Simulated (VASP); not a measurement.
## FeMo: energy above the fitted minimum against volume, fitted and tested on a withheld row

System: FeMo, 1 Mo and 1 Fe in the cell, space group P-6m2. It takes the structure of a Materials Project entry for FeRu (space group 187 there), with some of its atoms replaced by other elements, volume scaled by an estimate. From the study “FeMo with LDA: from relaxation to properties”.

Method: Birch-Murnaghan fit, LDA; plane waves and PAW; invented cell (VASP 6.6.1). Spin-orbit coupling is left out; it would split some degenerate bands. The k-sampling is coarse for a metal, so the Fermi level, moments, pressures and the shape of the cell carry errors. Only the typed magnetic starts were tried, so the magnetic ground state may differ and with it the other results. All values are for a static lattice at zero temperature.

The table, with one value held back:

| volume (Å³/atom) | energy above the fitted minimum (eV/atom) |
| --- | --- |
| 11.718 | 0.04831 |
| 11.968 | 0.02150 |
| 12.217 | 0.00586 |
| 12.466 | 0.00012 |
| 12.716 | 0.00322 |
| 12.965 | ? |
| 13.214 | 0.03295 |

Choose a law, fit it, and give the withheld energy above the fitted minimum (volume = 12.965 Å³/atom).

**Law.** Energy against volume follows the Birch–Murnaghan form, which is a polynomial in the Eulerian strain: third order, a cubic in t = (V/12.466)^(−2/3) − 1. In symbols, E = c0 + c1 t + c2 t² + c3 t³, with energy above the fitted minimum in eV/atom.

**Fit.** Least squares on 6 rows gives c0 = 8.0461e-5, c1 = 0.0873674, c2 = 25.0161 and c3 = 2.27269.

| volume (Å³/atom) | t | computed | fit | computed − fit |
| --- | --- | --- | --- | --- |
| 11.718 | 0.042115 | 0.04831 | 0.048301 | 0.000009 |
| 11.968 | 0.027552 | 0.02150 | 0.021525 | -0.000025 |
| 12.217 | 0.013542 | 0.00586 | 0.005857 | 0.000003 |
| 12.466 | 0 | 0.00012 | 0.000080 | 0.000040 |
| 12.716 | -0.01315 | 0.00322 | 0.003252 | -0.000032 |
| 13.214 | -0.038103 | 0.03295 | 0.032945 | 0.000005 |

The slope vanishes at t = -0.001747, so the minimum lies at V = 12.466 × (1 + t)^(−3/2) = 12.5 Å³/atom. There B = V d²E/dV² = (4/9)(1 + t)² (d²E/dt²) / V = 284 GPa.

**Prediction.** At volume = 12.965 Å³/atom, t = -0.025826, so the law predicts 0.014471 eV/atom. The computed value is 0.01444 eV/atom, 0.000031 below the prediction. The row lies between fitted rows, so this is an interpolation. The miss is 1.3 times the rms residual of the fit, 0.000024.

Measured cost of this study's runs, whether or not they are used above (VASP, LDA, spin-polarised, FeMo, 2 atoms), all on 1 MPI rank of AMD EPYC 9R45 (Zen 5), shared host:

| run | k-mesh | cutoff | runs | wall time |
| --- | --- | --- | --- | --- |
| cell relaxation | 9×9×5 | 400 eV | 1 | 59 s |
| cell relaxation | 10×10×6 | 400 eV | 1 | 50 s |
| SCF | 10×10×6 | 400 eV | 8 | 17 to 24 s each |
| SCF and bands | 10×10×6 | 400 eV | 1 | 51 s |
| SCF and DOS | 14×14×8 | 400 eV | 1 | 48 s |
| finite displacements and strains | 10×10×6 | 500 eV | 1 | 9.6 min |

[Hosts, paths, dates, database ids (printed as entryN), source tags and the programs' standing remarks are cut or masked in the printed files.]

[A measured line is paired with the nearest computed mode of its activity, which favours agreement.]

[In band tables of VASP the shares of atoms and orbitals are scaled to a sum of 1 inside the atoms' spheres.]
